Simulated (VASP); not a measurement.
# Which native defect does WC (Qusongite) form most easily?, part 5 of 7

Aim: formation energies of the vacancies and antisites of WC (Qusongite), in the two limits of its composition. The start is a cell from a database of measured crystal structures.

VASP 6.6.1, plane waves and PAW; the level of theory is named at each step.

So far, formation energy of the neutral defect (eV): step 7 (energies of this defect, 53 atoms, defect vacancy, element W) 6.88.

## Step 8: The defect cell, 53 atoms, defect C vacancy

This step: PBEsol; plane waves and PAW (W, C) (VASP 6.6.1).

System of this step: W27C26 (Qusongite). The cell holds 53 atoms: 27 W and 26 C. Cell: a = 8.697 Å, b = 8.697 Å, c = 8.481 Å, α = 90.0°, β = 90.0°, γ = 120.0°. It derives from WC (Qusongite). Nearest the centre at fractional (0.222, 0.111, 0.167): W11 at 2.19 Å, W14 at 2.19 Å, W10 at 2.19 Å, W13 at 2.19 Å, W2 at 2.19 Å, W1 at 2.19 Å, C28 at 2.83 Å, C29 at 2.83 Å.

INCAR

```
SYSTEM = W27C26
PREC = Normal
ENCUT = 400
EDIFF = 1E-05
NELM = 120
ISMEAR = 1
SIGMA = 0.2
LREAL = Auto
ALGO = Fast
GGA = PS
NBANDS = 176
LASPH = .TRUE.
LORBIT = 11
LWAVE = .FALSE.
LCHARG = .TRUE.
KPAR = 4
NCORE = 2
IBRION = 2
NSW = 50
ISIF = 2
EDIFFG = -0.03
POTIM = 0.4
MAXMIX = 40
ISYM = 2
```

POSCAR

```
W27C26
1.0
    8.6965342020      0.0000000000      0.0000000000
   -4.3482671010      7.5314195439      0.0000000000
    0.0000000000      0.0000000000      8.4809633964
W C
27 26
Direct
    0.0000000000      0.0000000000      0.0000000000
    0.0000000000      0.0000000000      0.3333333300
    0.0000000000      0.0000000000      0.6666666700
    0.0000000000      0.3333333300      0.0000000000
    0.0000000000      0.3333333300      0.3333333300
    0.0000000000      0.3333333300      0.6666666700
    0.0000000000      0.6666666700      0.0000000000
    0.0000000000      0.6666666700      0.3333333300
    0.0000000000      0.6666666700      0.6666666700
    0.3333333300      0.0000000000      0.0000000000
    0.3333333300      0.0000000000      0.3333333300
    0.3333333300      0.0000000000      0.6666666700
    0.3333333300      0.3333333300      0.0000000000
    0.3333333300      0.3333333300      0.3333333300
    0.3333333300      0.3333333300      0.6666666700
    0.3333333300      0.6666666700      0.0000000000
    0.3333333300      0.6666666700      0.3333333300
    0.3333333300      0.6666666700      0.6666666700
    0.6666666700      0.0000000000      0.0000000000
    0.6666666700      0.0000000000      0.3333333300
    0.6666666700      0.0000000000      0.6666666700
    0.6666666700      0.3333333300      0.0000000000
    0.6666666700      0.3333333300      0.3333333300
    0.6666666700      0.3333333300      0.6666666700
    0.6666666700      0.6666666700      0.0000000000
    0.6666666700      0.6666666700      0.3333333300
    0.6666666700      0.6666666700      0.6666666700
    0.2222222200      0.1111111100      0.5000000000
    0.2222222200      0.1111111100      0.8333333300
    0.2222222200      0.4444444400      0.1666666700
    0.2222222200      0.4444444400      0.5000000000
    0.2222222200      0.4444444400      0.8333333300
    0.2222222200      0.7777777800      0.1666666700
    0.2222222200      0.7777777800      0.5000000000
    0.2222222200      0.7777777800      0.8333333300
    0.5555555600      0.1111111100      0.1666666700
    0.5555555600      0.1111111100      0.5000000000
    0.5555555600      0.1111111100      0.8333333300
    0.5555555600      0.4444444400      0.1666666700
    0.5555555600      0.4444444400      0.5000000000
    0.5555555600      0.4444444400      0.8333333300
    0.5555555600      0.7777777800      0.1666666700
    0.5555555600      0.7777777800      0.5000000000
    0.5555555600      0.7777777800      0.8333333300
    0.8888888900      0.1111111100      0.1666666700
    0.8888888900      0.1111111100      0.5000000000
    0.8888888900      0.1111111100      0.8333333300
    0.8888888900      0.4444444400      0.1666666700
    0.8888888900      0.4444444400      0.5000000000
    0.8888888900      0.4444444400      0.8333333300
    0.8888888900      0.7777777800      0.1666666700
    0.8888888900      0.7777777800      0.5000000000
    0.8888888900      0.7777777800      0.8333333300
```

KPOINTS

```
Automatic mesh
0
Gamma
3 3 3
0 0 0
```

Potentials, in the order of the species: W and C (PBE family, release 64).

Run with:

```console
> mpirun -np 8 vasp_std
```

The log of the run:

```text
[... set-up lines as in an earlier step ...]
 entering main loop
       N       E                     dE             d eps       ncg     rms          rms(c)
DAV:   1     0.884839648188E+03    0.88484E+03   -0.10590E+05  2112   0.114E+03
DAV:   2    -0.573470787227E+03   -0.14583E+04   -0.13841E+04  2544   0.321E+02
DAV:   3    -0.708619703025E+03   -0.13515E+03   -0.13241E+03  2848   0.814E+01
DAV:   4    -0.712855528947E+03   -0.42358E+01   -0.42063E+01  2680   0.159E+01
DAV:   5    -0.713026185196E+03   -0.17066E+00   -0.17028E+00  2792   0.293E+00    0.180E+02
RMM:   6    -0.633344805998E+03    0.79681E+02   -0.34936E+02  2305   0.310E+01    0.498E+01
RMM:   7    -0.637248826587E+03   -0.39040E+01   -0.83666E+01  2473   0.173E+01    0.374E+01
RMM:   8    -0.636287517936E+03    0.96131E+00   -0.64827E+00  2308   0.542E+00    0.286E+01
RMM:   9    -0.637111723459E+03   -0.82421E+00   -0.24067E+01  2448   0.809E+00    0.767E+00
RMM:  10    -0.635060724877E+03    0.20510E+01   -0.58405E+00  2123   0.485E+00    0.176E+00
RMM:  11    -0.635243209031E+03   -0.18248E+00   -0.22675E+00  2342   0.255E+00    0.437E+00
RMM:  12    -0.635280716097E+03   -0.37507E-01   -0.34919E-01  2497   0.115E+00    0.344E+00
RMM:  13    -0.635278769829E+03    0.19463E-02   -0.49347E-02  2557   0.386E-01    0.368E+00
RMM:  14    -0.635304447117E+03   -0.25677E-01   -0.17516E-02  2504   0.193E-01    0.366E+00
RMM:  15    -0.635595097131E+03   -0.29065E+00   -0.57244E-01  3271   0.111E+00    0.444E+00
RMM:  16    -0.637605708399E+03   -0.20106E+01   -0.46633E+00  3747   0.321E+00    0.881E+00
RMM:  17    -0.636634803194E+03    0.97091E+00   -0.62299E-01  3277   0.127E+00    0.683E+00
RMM:  18    -0.635293291764E+03    0.13415E+01   -0.45745E+00  3745   0.318E+00    0.406E+00
RMM:  19    -0.635256263882E+03    0.37028E-01   -0.13701E+00  3726   0.169E+00    0.617E+00
RMM:  20    -0.635302411607E+03   -0.46148E-01   -0.52583E-02  2528   0.343E-01    0.682E+00
RMM:  21    -0.635308304543E+03   -0.58929E-02   -0.82226E-03  2430   0.178E-01    0.680E+00
RMM:  22    -0.635308083769E+03    0.22077E-03   -0.13271E-03  2278   0.740E-02    0.749E+00
RMM:  23    -0.635277619443E+03    0.30464E-01   -0.17149E-02  2878   0.204E-01    0.835E+00
RMM:  24    -0.635269307242E+03    0.83122E-02   -0.33023E-03  2646   0.954E-02    0.802E+00
RMM:  25    -0.635247584065E+03    0.21723E-01   -0.15072E-02  3065   0.186E-01    0.671E+00
RMM:  26    -0.635220566690E+03    0.27017E-01   -0.62731E-02  3718   0.382E-01    0.377E+00
RMM:  27    -0.635216565928E+03    0.40008E-02   -0.57981E-03  2729   0.119E-01    0.220E+00
RMM:  28    -0.635215468279E+03    0.10976E-02   -0.20380E-03  2550   0.824E-02    0.104E+00
RMM:  29    -0.635214694796E+03    0.77348E-03   -0.23768E-03  2592   0.793E-02    0.166E-01
RMM:  30    -0.635214628171E+03    0.66625E-04   -0.23436E-03  2553   0.766E-02    0.311E-02
RMM:  31    -0.635214616140E+03    0.12031E-04   -0.17233E-04  2170   0.288E-02    0.289E-02
RMM:  32    -0.635214611016E+03    0.51234E-05   -0.54046E-05  1788   0.139E-02
   1 F= -.63521461E+03 E0= -.63522928E+03  d E =-.635215E+03
 curvature:   0.00 expect dE= 0.000E+00 dE for cont linesearch  0.000E+00
 trial: gam= 0.00000 g(F)=  0.186E+00 g(S)=  0.000E+00 ort = 0.000E+00 (trialstep = 0.100E+01)
 search vector abs. value=  0.186E+00
 bond charge predicted
       N       E                     dE             d eps       ncg     rms          rms(c)
DAV:   1    -0.635257332656E+03   -0.42717E-01   -0.17704E+01  2240   0.869E+00    0.110E+00
RMM:   2    -0.635530937015E+03   -0.27360E+00   -0.15084E+00  2275   0.226E+00    0.285E+00
RMM:   3    -0.636203183432E+03   -0.67225E+00   -0.20135E+00  2299   0.219E+00    0.596E+00
RMM:   4    -0.635308591597E+03    0.89459E+00   -0.18926E+00  2305   0.256E+00    0.484E+00
RMM:   5    -0.635290536897E+03    0.18055E-01   -0.21783E+00  2321   0.227E+00    0.168E+00
RMM:   6    -0.635275013898E+03    0.15523E-01   -0.15653E-01  2200   0.992E-01    0.600E-01
RMM:   7    -0.635269031178E+03    0.59827E-02   -0.54027E-02  2224   0.408E-01    0.821E-01
RMM:   8    -0.635269548266E+03   -0.51709E-03   -0.11534E-02  2480   0.186E-01    0.214E-01
RMM:   9    -0.635269628676E+03   -0.80410E-04   -0.79527E-04  2306   0.581E-02    0.892E-02
RMM:  10    -0.635269915290E+03   -0.28661E-03   -0.22134E-03  2367   0.772E-02    0.252E-01
RMM:  11    -0.635270071405E+03   -0.15612E-03   -0.71650E-04  2574   0.457E-02    0.331E-01
RMM:  12    -0.635269804455E+03    0.26695E-03   -0.17965E-04  2242   0.246E-02    0.261E-01
RMM:  13    -0.635269573751E+03    0.23070E-03   -0.13500E-03  2846   0.539E-02    0.148E-01
RMM:  14    -0.635269574984E+03   -0.12327E-05   -0.83111E-05  2059   0.172E-02
   2 F= -.63526957E+03 E0= -.63528527E+03  d E =-.549640E-01
[...]
3 F= -.63528007E+03 E0= -.63529628E+03  d E =-.654624E-01
[...]
4 F= -.63529082E+03 E0= -.63530730E+03  d E =-.107449E-01
[...]
5 F= -.63529093E+03 E0= -.63530746E+03  d E =-.108596E-01
[...]
6 F= -.63529174E+03 E0= -.63530821E+03  d E =-.810640E-03
 trial-energy change:   -0.000811  1 .order   -0.000801   -0.002178    0.000577
 step:   0.7618(harm=  0.7618)  dis= 0.00193  next Energy=  -635.291794 (dE=-0.861E-03)
 bond charge predicted
       N       E                     dE             d eps       ncg     rms          rms(c)
DAV:   1    -0.635291768958E+03   -0.23711E-04   -0.10037E-02  2312   0.228E-01    0.643E-02
RMM:   2    -0.635291761388E+03    0.75695E-05   -0.15214E-04  2115   0.336E-02    0.416E-02
RMM:   3    -0.635291764826E+03   -0.34375E-05   -0.87700E-05  2179   0.160E-02
   7 F= -.63529176E+03 E0= -.63530827E+03  d E =-.831811E-03
 curvature:  -0.43 expect dE=-0.108E-03 dE for cont linesearch -0.995E-06
 trial: gam= 0.07737 g(F)=  0.251E-03 g(S)=  0.000E+00 ort = 0.768E-04 (trialstep = 0.923E+00)
 search vector abs. value=  0.278E-03
 reached required accuracy - stopping structural energy minimisation
```

It took 7.3 min on 8 MPI ranks of Intel Xeon Platinum 8259CL at 2.50GHz (Skylake/Cascade Lake), shared host; peak memory 2.8 GiB; 52 min of CPU time.

From OUTCAR (step 8):

```text
   NELECT =     266.0000    total number of electrons

 E-fermi :   8.4335

 k-point     1 :       0.0000    0.0000    0.0000
  band No.  band energies     occupation
    ...
    128       7.4933      2.00000
    129       7.9605      2.00414
    130       7.9605      2.00414
    131       8.0673      2.02654
    132       8.0673      2.02654
    133       8.5802      0.05779
    134       8.5802      0.05778
    135       8.7736     -0.03703
    136       8.7736     -0.03703
    137       9.1122     -0.00002
    ...

  Total       -9.0196049     -9.0196049     -5.9775347      0.0000000      0.0000000      0.0000000
  in kB      -26.0153611    -26.0153611    -17.2410792      0.0000000      0.0000000      0.0000000
  external PRESSURE =     -23.0906005 kB  Pullay stress =       0.0000000 kB

 POSITION                                       TOTAL-FORCE (eV/Angst)
 -----------------------------------------------------------------------------------
      4.34417      7.52905      8.46101         0.012200      0.007044     -0.010612
      4.34417      7.52905      2.84694         0.012200      0.007044      0.010612
      0.00382      0.00220      5.65398        -0.001930     -0.001114     -0.000000
     -1.44405      2.50737      0.00079         0.004372     -0.002524      0.004201
     -1.44405      2.50737      2.82620         0.004372     -0.002524     -0.004201
     -1.44815      2.50974      5.65398         0.002625     -0.001515     -0.000000
     -2.89884      5.02715      0.00079         0.000000      0.005048      0.004201
     -2.89884      5.02715      2.82620         0.000000      0.005048     -0.004201
     -2.89884      5.02241      5.65398        -0.000000      0.003031     -0.000000
     -1.44532      7.52905      8.46101        -0.012200      0.007044     -0.010612
     -1.44532      7.52905      2.84694        -0.012200      0.007044      0.010612
      2.89503      0.00220      5.65398         0.001930     -0.001114     -0.000000
      1.44942      2.51521      8.46101        -0.000000     -0.014088     -0.010612
      1.44942      2.51521      2.84694        -0.000000     -0.014088      0.010612
      1.44942      2.50607      5.65398         0.000000      0.002228     -0.000000
     -0.00023      5.02081      0.00258        -0.008333     -0.004811      0.014850
     -0.00023      5.02081      2.82441        -0.008333     -0.004811     -0.014850
      0.00074      5.02137      5.65398         0.014735      0.008507     -0.000000
      5.79769      0.00027      0.00258        -0.000000      0.009622      0.014850
      5.79769      0.00027      2.82441        -0.000000      0.009622     -0.014850
      1.44942      7.53057      5.65398         0.000000     -0.017015     -0.000000
      4.34289      2.50737      0.00079        -0.004372     -0.002524      0.004201
      4.34289      2.50737      2.82620        -0.004372     -0.002524     -0.004201
      4.34700      2.50974      5.65398        -0.002625     -0.001515     -0.000000
[...]
-----------------------------------------------------------------------------------
    total drift:                               -0.000217     -0.000007      0.000010

  FREE ENERGIE OF THE ION-ELECTRON SYSTEM (eV)
  ---------------------------------------------------
  free  energy   TOTEN  =      -635.2917648260 eV

  energy  without entropy=     -635.3412871858  energy(sigma->0) =     -635.30827228

[... 7 parts as in an earlier step ...]

[... 11 further parts left out ...]
```

Relaxation path:

```csv
step,energy less that of the first step (eV),largest force (eV/Å)
1,0.0000,0.7452
2,-0.0550,0.4126
3,-0.0655,0.2396
4,-0.0762,0.0556
5,-0.0763,0.0525
6,-0.0771,0.0314
7,-0.0772,0.0177
```

The atoms that moved most (Å):

```csv
atom,dx,dy,dz,length
W2,-0.004,-0.002,0.020,0.021
W11,0.004,-0.002,0.020,0.021
W1,-0.004,-0.002,-0.020,0.021
W10,0.004,-0.002,-0.020,0.021
W14,0.000,0.005,0.020,0.021
W13,0.000,0.005,-0.020,0.021
C36,-0.019,-0.006,0.000,0.020
C33,-0.004,0.019,0.000,0.020
```

This step gave:

```yaml
electronic_cycles: 77
electrons: 266
free_energy_toten: -635.2918 eV
energy_at_zero_smearing: -635.3083 eV
fermi_energy: 8.434 eV
```

Valence density in the ac plane at fractional y = 0.111, through the centre, with atoms of C within 0.45 Å of it. It is the smooth field of the valence electrons, not physical close to the nuclei.

Ten even steps from '0' (0.1 e/Å³) to '9' (1.6 e/Å³), each cell a mean:
```
222111112221111122211111
111245421112444211123442
101379841013798410137984
101499951014999510149995
101379841013898410138984
111245421112454211124542
222112112221121122211211
222111112221111122211111
111122211111222211112222
111246531112565311125653
101489941013899510148995
101499951014999510149995
101379741113797410137874
111234321112343211123432
222111112221111122211111
222100012221111122211111
111000001112333211122332
100000000013686310136874
100000000014999510148995
100000000014999510148995
100000000013576311125763
111000001112222211112222
222110012221111122211111
```
Columns run along a (8.7 Å), rows up along c (8.5 Å). Atoms in or near the plane, at fractional coordinates: C at (0.22, 0.50), C at (0.22, 0.83), C at (0.55, 0.17), C at (0.56, 0.50), C at (0.56, 0.83), C at (0.89, 0.17), C at (0.89, 0.50), C at (0.89, 0.83).

The run ended after 7 ionic steps, 0.077 eV below its first step, once the forces on the free atoms met EDIFFG = -0.03.

The 6 first neighbours (W) lie 2.19 Å from the site in the perfect crystal and 2.21 Å on average after the relaxation (+0.8 %).

## Step 9: Energies of this defect, 53 atoms, defect vacancy, element C

This step: point defect, PBEsol; plane waves and PAW (VASP 6.6.1).

This step runs nothing: it gathers the runs above.

Numbers from this step:

| Item | Value |
| --- | --- |
| formation energy of the neutral defect | 2.670 eV |

Formation energy:

```csv
formation energy (eV),largest move (Å)
2.67,0.02051
```

E_f is E(defect cell) less E(perfect cell), corrected for the atoms exchanged with their references.

References, in eV an atom: C -9.632 (crystal Fd-3m) and W -13.884 (crystal Im-3m). They were run at the supercell's cutoff and functional, without U, and count each element from its own phase.

(Continued in part 6 of 7.)

[Lines on the potential files, build, host, timing and source positions are cut from VASP's logs without a mark.]

[Logs are printed without paths, hosts, clocks, repeated set-up lines and the standing remarks that a program may print on its own settings, such as how far it seeks lower states.]

[Hosts, paths, dates, database ids (printed as entryN), source tags and the programs' standing remarks are cut or masked in the printed files.]

[Runs that stopped without an error message from VASP are left out.]

[In band tables of VASP the shares of atoms and orbitals are scaled to a sum of 1 inside the atoms' spheres.]
